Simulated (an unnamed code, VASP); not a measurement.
## Si (Fd-3m) in two plane-wave programs

Aim: how closely do two programs agree when they are given the same cell, functional and k mesh? The cell is taken from a series of runs on this material, whose earlier steps may have relaxed, scaled, displaced or heated it; both programs get it as it stands.

Main program and level: unnamed code; plane waves, with VASP 6.6.1 beside it; PBE.

## 1. The structure

Symmetry: Fd-3m, No. 227, cubic system. The conventional cell has a = 5.470 Å, b = 5.470 Å, c = 5.470 Å, α = 90.00°, β = 90.00°, γ = 90.00°. Nearest to Si lie 4 Si at 2.37 Å.

## 2. VASP: single point, PBE

A single point takes one fixed geometry, so differences don't come from the geometry; what else differs is listed under the comparison.

Lines of VASP's logs that name or quote its potential files are left out.

File INCAR:

```
SYSTEM = Si
PREC = Accurate
ENCUT = 400
EDIFF = 1E-06
NELM = 120
ISMEAR = 0
SIGMA = 0.01
LREAL = Auto
ALGO = Normal
GGA = PE
NBANDS = 88
LORBIT = 11
LWAVE = .FALSE.
LCHARG = .FALSE.
ISIF = 2
ISYM = 2
LASPH = .TRUE.
GGA_COMPAT = .FALSE.
EFERMI = MIDGAP
KPAR = 2
```

File POSCAR:

```
Si
1.0
   -5.4697832400      5.4697832400      5.4697832400
    5.4697832400     -5.4697832400      5.4697832400
    5.4697832400      5.4697832400     -5.4697832400
Si
32
Direct
    0.0000000000      0.0000000000      0.5000000000
    0.0000000000      0.2500000000      0.2500000000
    0.0000000000      0.5000000000      0.0000000000
    0.0000000000      0.7500000000      0.7500000000
    0.2500000000      0.0000000000      0.2500000000
    0.2500000000      0.2500000000      0.0000000000
    0.2500000000      0.5000000000      0.7500000000
    0.2500000000      0.7500000000      0.5000000000
    0.5000000000      0.0000000000      0.0000000000
    0.5000000000      0.2500000000      0.7500000000
    0.5000000000      0.5000000000      0.5000000000
    0.5000000000      0.7500000000      0.2500000000
    0.7500000000      0.0000000000      0.7500000000
    0.7500000000      0.2500000000      0.5000000000
    0.7500000000      0.5000000000      0.2500000000
    0.7500000000      0.7500000000      0.0000000000
    0.0000000000      0.0000000000      0.2500000000
    0.0000000000      0.2500000000      0.0000000000
    0.0000000000      0.5000000000      0.7500000000
    0.0000000000      0.7500000000      0.5000000000
    0.2500000000      0.0000000000      0.0000000000
    0.2500000000      0.2500000000      0.7500000000
    0.2500000000      0.5000000000      0.5000000000
    0.2500000000      0.7500000000      0.2500000000
    0.5000000000      0.0000000000      0.7500000000
    0.5000000000      0.2500000000      0.5000000000
    0.5000000000      0.5000000000      0.2500000000
    0.5000000000      0.7500000000      0.0000000000
    0.7500000000      0.0000000000      0.5000000000
    0.7500000000      0.2500000000      0.2500000000
    0.7500000000      0.5000000000      0.0000000000
    0.7500000000      0.7500000000      0.7500000000
```

File KPOINTS:

```
Points of the shifted mesh
8
Reciprocal
 0.2500000000  0.2500000000  0.2500000000 1
 0.2500000000  0.2500000000  0.7500000000 1
 0.2500000000  0.7500000000  0.2500000000 1
 0.2500000000  0.7500000000  0.7500000000 1
 0.7500000000  0.2500000000  0.2500000000 1
 0.7500000000  0.2500000000  0.7500000000 1
 0.7500000000  0.7500000000  0.2500000000 1
 0.7500000000  0.7500000000  0.7500000000 1
```

Potentials, in the order of the species: Si (PBE family, release 64).

On the command line:

```bash
> mpirun -np 4 vasp_std
```

Numbers of over 12 decimals in the logs are rounded to 6 here.

Log:

```text
[banner, memory and clock lines left out]
running    4 mpi-ranks, on    1 nodes
[...]
LDA part: xc-table for (Slater+PW92), standard interpolation
 POSCAR, INCAR and KPOINTS ok, starting setup
[...]
entering main loop
       N       E                     dE             d eps       ncg     rms          rms(c)
DAV:   1     0.268893470409E+03    0.26889E+03   -0.41617E+04  1408   0.976E+02
DAV:   2    -0.148935819557E+03   -0.41783E+03   -0.39203E+03  1704   0.161E+02
DAV:   3    -0.175682651801E+03   -0.26747E+02   -0.26342E+02  1776   0.368E+01
DAV:   4    -0.176221406455E+03   -0.53875E+00   -0.53644E+00  1712   0.651E+00
[...]
DAV:  12    -0.173538810107E+03   -0.71209E-05   -0.81219E-06  1720   0.769E-03    0.108E-02
DAV:  13    -0.173538806950E+03    0.31571E-05   -0.19496E-06  1152   0.312E-03    0.902E-04
DAV:  14    -0.173538806860E+03    0.89063E-07   -0.89156E-08   848   0.872E-04
   1 F= -.17353881E+03 E0= -.17353881E+03  d E =0.000000E+00
```

Parts of OUTCAR (step 2):

```text
  Total       -0.1199187     -0.1199187     -0.1199187     -0.0000000     -0.0000000     -0.0000000
  in kB       -0.2935128     -0.2935128     -0.2935128     -0.0000000     -0.0000000     -0.0000000
  external PRESSURE =      -0.2935128 kB  Pullay stress =       0.0000000 kB

 POSITION                                       TOTAL-FORCE (eV/Angst)
 -----------------------------------------------------------------------------------
      2.73489      2.73489     -2.73489        -0.000000     -0.000000      0.000000
      2.73489      0.00000      0.00000        -0.000000     -0.000000     -0.000000
      2.73489     -2.73489      2.73489        -0.000000     -0.000000      0.000000
      8.20467      0.00000      0.00000        -0.000000     -0.000000     -0.000000
      0.00000      2.73489      0.00000        -0.000000     -0.000000     -0.000000
      0.00000      0.00000      2.73489        -0.000000     -0.000000     -0.000000
      5.46978      2.73489      0.00000        -0.000000     -0.000000     -0.000000
      5.46978     -0.00000      2.73489        -0.000000     -0.000000     -0.000000
     -2.73489      2.73489      2.73489        -0.000000     -0.000000     -0.000000
      2.73489      5.46978      0.00000        -0.000000     -0.000000      0.000000
      2.73489      2.73489      2.73489        -0.000000     -0.000000     -0.000000
      2.73489     -0.00000      5.46978        -0.000000     -0.000000     -0.000000
      0.00000      8.20467      0.00000        -0.000000     -0.000000     -0.000000
     -0.00000      5.46978      2.73489        -0.000000     -0.000000     -0.000000
[...]
-----------------------------------------------------------------------------------
    total drift:                               -0.000000      0.000000     -0.000000

  FREE ENERGIE OF THE ION-ELECTRON SYSTEM (eV)
  ---------------------------------------------------
  free  energy   TOTEN  =      -173.5388068605 eV

  energy  without entropy=     -173.5388068605  energy(sigma->0) =     -173.53880686

[... 3 further parts left out ...]
[key lines of the parts left out:]
E-fermi :   5.5659
```

The run ends at a pressure of -0.03 GPa.

## 3. The unnamed code: single point, PBE

The unnamed code runs on its default PAW (the set named soft_2) files.

The same cell, functional and mesh now go to the unnamed code.

File input.yaml:

```yaml
crystal:
  lattice:
    - [-5.46978324, 5.46978324, 5.46978324]
    - [5.46978324, -5.46978324, 5.46978324]
    - [5.46978324, 5.46978324, -5.46978324]
  atoms:
    - { symbol: Si, position: [0.0, 0.0, 0.5] }
    - { symbol: Si, position: [0.0, 0.25, 0.25] }
    - { symbol: Si, position: [0.0, 0.5, 0.0] }
    - { symbol: Si, position: [0.0, 0.75, 0.75] }
    - { symbol: Si, position: [0.25, 0.0, 0.25] }
    - { symbol: Si, position: [0.25, 0.25, 0.0] }
    - { symbol: Si, position: [0.25, 0.5, 0.75] }
    - { symbol: Si, position: [0.25, 0.75, 0.5] }
    - { symbol: Si, position: [0.5, 0.0, 0.0] }
    - { symbol: Si, position: [0.5, 0.25, 0.75] }
    - { symbol: Si, position: [0.5, 0.5, 0.5] }
    - { symbol: Si, position: [0.5, 0.75, 0.25] }
    - { symbol: Si, position: [0.75, 0.0, 0.75] }
    - { symbol: Si, position: [0.75, 0.25, 0.5] }
    - { symbol: Si, position: [0.75, 0.5, 0.25] }
    - { symbol: Si, position: [0.75, 0.75, 0.0] }
    - { symbol: Si, position: [0.0, 0.0, 0.25] }
    - { symbol: Si, position: [0.0, 0.25, 0.0] }
    - { symbol: Si, position: [0.0, 0.5, 0.75] }
    - { symbol: Si, position: [0.0, 0.75, 0.5] }
    - { symbol: Si, position: [0.25, 0.0, 0.0] }
    - { symbol: Si, position: [0.25, 0.25, 0.75] }
    - { symbol: Si, position: [0.25, 0.5, 0.5] }
    - { symbol: Si, position: [0.25, 0.75, 0.25] }
    - { symbol: Si, position: [0.5, 0.0, 0.75] }
    - { symbol: Si, position: [0.5, 0.25, 0.5] }
    - { symbol: Si, position: [0.5, 0.5, 0.25] }
    - { symbol: Si, position: [0.5, 0.75, 0.0] }
    - { symbol: Si, position: [0.75, 0.0, 0.5] }
    - { symbol: Si, position: [0.75, 0.25, 0.25] }
    - { symbol: Si, position: [0.75, 0.5, 0.0] }
    - { symbol: Si, position: [0.75, 0.75, 0.75] }
basis:
  ecutwfc: 420.0
  ecutrho_ratio: 4
  xc_grid: 2
  fft_grid_basis: typed
  precision: f64
kpoints:
  mp_grid: { grid: [2, 2, 2], shift: [0.5, 0.5, 0.5] }
hamiltonian:
  pseudopotentials: { kind: paw }
scf:
  max_iter: 120
  self_checks: high
  occupations: { method: fixed }
checkpoint:
  write: "../host.relax.run"
  compress: false
  write_wavefunctions: true
  write_every: 100000
```

On the command line:

```bash
> dft run input.yaml --threads 2 --pin off --max-ram 4710MiB --backend cpu --events-out ev --progress --plain --runs-dir out
```

Log:

```text
Engine: dft, aarch64-unknown-linux-gnu
Pseudopotentials: kind: paw
Pseudopotential: Si, paw, valence charge 4, recommended cutoff 420 eV (normal), Si.paw
Functional definition: PBE
  parameter kappa = 0.804
  parameter beta = 0.066725
  exchange = pbe_x(kappa = kappa, mu = beta*pi^2/3)
  correlation = pbe_c(beta = beta)
Crystal: 32 atoms, lattice volume = 654.591 Å³
Basis set: ecut = 420 eV, 12839 PW (Γ), exchange–correlation on 128×128×128 points (8 copies of the dense FFT grid, shifted against one another)
Bands: 96, of which v1, the nominal top of the filled ones, is band 64 counted from 1 (63 counted from 0)
Symmetry: 768 space group operations
Space group: Fd-3m (ITA 227), of the structure as read, at distance tolerance 8.7e-5 Å
k-points: 2 of 8
Non-local potential: Si, projectors of the file, l = 0: 2, l = 1: 2, l = 2: 2
PAW form: soft (Blöchl's): semilocal exchange-correlation on the pseudo side does not see the compensation charge
PAW one-centre angular grid: Si, 110 points (default); XC on 64 Gauss nodes
Initial density: superposition of atomic densities (neutral atoms: chi_scale 0, normalization atom), corrected by the library's trained network
Initial wavefunctions: pseudopotential atomic-orbital guess
Functional: x = pbe(κ = 0.804, μ = 0.219515), c = pbe(β = 0.066725)
SCF iter   1: F=—  HF=-20345.848236 eV  |F-HF|=—  |Δ(HF+E_count)|=         —  Δρ=1.23e-3  dr2=6.12e-3  ethr=1.77e-3  ⟨swp⟩=5.0  Hψ=743  notcnv=0  defer=46
preconditioner: auto → Resta (q_TF=auto, 2.079 Å⁻¹)  ε∞=5.3  [insulator: Δε(μ)=1.393 eV  Ē_g=7.885 eV  n_scr=86 (ndim 8)  ℏωp=16.4 eV  f_vac=0.000  ε∞_Penn≈5.3]
SCF iter   2: F=—  HF=-20345.852391 eV  |F-HF|=—  |Δ(HF+E_count)|=   4.16e-3  Δρ=6.32e-4  dr2=1.58e-3  ethr=4.78e-6  ⟨swp⟩=3.0  Hψ=386  notcnv=0  defer=50
SCF iter   3: F=—  HF=-20345.853235 eV  |F-HF|=—  |Δ(HF+E_count)|=   8.44e-4  Δρ=1.09e-4  dr2=7.33e-5  ethr=1.23e-6  ⟨swp⟩=3.0  Hψ=293  notcnv=0  defer=50
SCF iter   4: F=—  HF=-20345.852645 eV  |F-HF|=—  |Δ(HF+E_count)|=   5.90e-4  Δρ=3.03e-5  dr2=9.58e-6  ethr=5.72e-8  ⟨swp⟩=1.0  Hψ=151  notcnv=0  defer=43
SCF iter   5: F=—  HF=-20345.852647 eV  |F-HF|=—  |Δ(HF+E_count)|=   2.26e-6  Δρ=5.88e-6  dr2=1.25e-7  ethr=7.48e-9  ⟨swp⟩=3.0  Hψ=262  notcnv=0  defer=43
SCF iter   6: F=-20345.852647 eV  HF=-20345.852647 eV  |F-HF|=2.74e-9  |Δ(HF+E_count)|=   1.58e-7  Δρ=1.89e-6  dr2=1.81e-8  ethr=7.81e-11  ⟨swp⟩=12.5  Hψ=911  notcnv=0
SCF 1 converged in 6 iterations: F = -20345.852647 eV  dr2 = 1.81e-8
  greatest PAW one-centre occupation: 0.632 electrons in one spin orbital (limit 2), on the Si atom at site 31 (counted from 0), in its partial waves of l = 0
SCF converged after 6 iterations
Free energy (F): -20345.852647 eV
Harris-Foulkes:  -20345.852647 eV  (|F-HF|=2.74e-9)
Internal energy: -20345.852647 eV  (E = F + TS)
E sigma→0 (E₀):  -20345.852647 eV
Fermi energy:    5.261741 eV
--- Per-component energies (eV) ---
  E_band       = 128.771784
  E_kinetic    = 1282.726942
  E_local      = -898.652071  (includes V_loc(G=0)·N_el)
  E_nonlocal   = 828.010974
  E_hartree    = 243.073541
  E_xc         = -1762.048870
  E_vxc        = -1490.586405  (∫ρ·V_xc dr)
  E_paw        = -16408.581221  (= ΣΔE_a)
  E_vpaw       = -78.872176  (= ΣTr[D̂ρ^β])
  E_aug_tail   = 0.000204  (compensation charges beyond the density's cutoff)
  E_ewald      = -3630.382146
  E_smearing   = -0.000000  (= −TS)
  E_closure    = 0.000000  (closes the sum)
  Σ components = -20345.852647   (vs F -20345.852647, Δ=0.00e0)
--- Band table (eV) ---
  k-point 0: bands = [... 60 lower, 5.2617, 5.2617, 5.2617, 5.2617, 7.5472, 7.5472, 7.5472, 7.5472, ... 28 higher]
  k-point 1: bands = [... 60 lower, 4.7640, 4.7640, 5.2205, 5.2205, 6.6562, 7.5823, 7.9917, 7.9917, ... 28 higher]
```

It took 9.5 s on 2 threads of Arm Neoverse V1, shared host; peak memory 0.97 GiB.

## 4. Side by side

Known differences besides the potentials themselves: fixed occupations in the unnamed code, narrow Gaussian smearing in VASP; the cutoff is 420 eV in the unnamed code and 400 eV in VASP (PREC = Accurate, projectors in real space). Total energies have different zeros and are not compared.

The two programs side by side:

```csv
quantity,unnamed code,VASP,difference
gap on the k mesh (eV),1.394,1.396,-0.002
```

A gap on the mesh is an upper bound, since the band edges may lie between its points.

## 5. Results

| Property | Result |
| --- | --- |
| difference in gap on the k mesh (single point, PBE) | -0.0016 eV |

**Reading.** The difference in gap on the k mesh is -0.0016 eV (single point, PBE), within the 0.08 eV picked in this series as the mark of a large difference. Such differences can come from data sets, numerical settings and the points named under the comparisons, not from the functional's error against experiment.

[Lines on the potential files, build, host, timing and source positions are cut from VASP's logs without a mark.]

[Logs are printed without paths, hosts, clocks, repeated set-up lines and the standing remarks that a program may print on its own settings, such as how far it seeks lower states.]

[Hosts, paths, dates, database ids (printed as entryN), source tags and the programs' standing remarks are cut or masked in the printed files.]

[VASP runs that did not converge can be left out without a line of their own.]
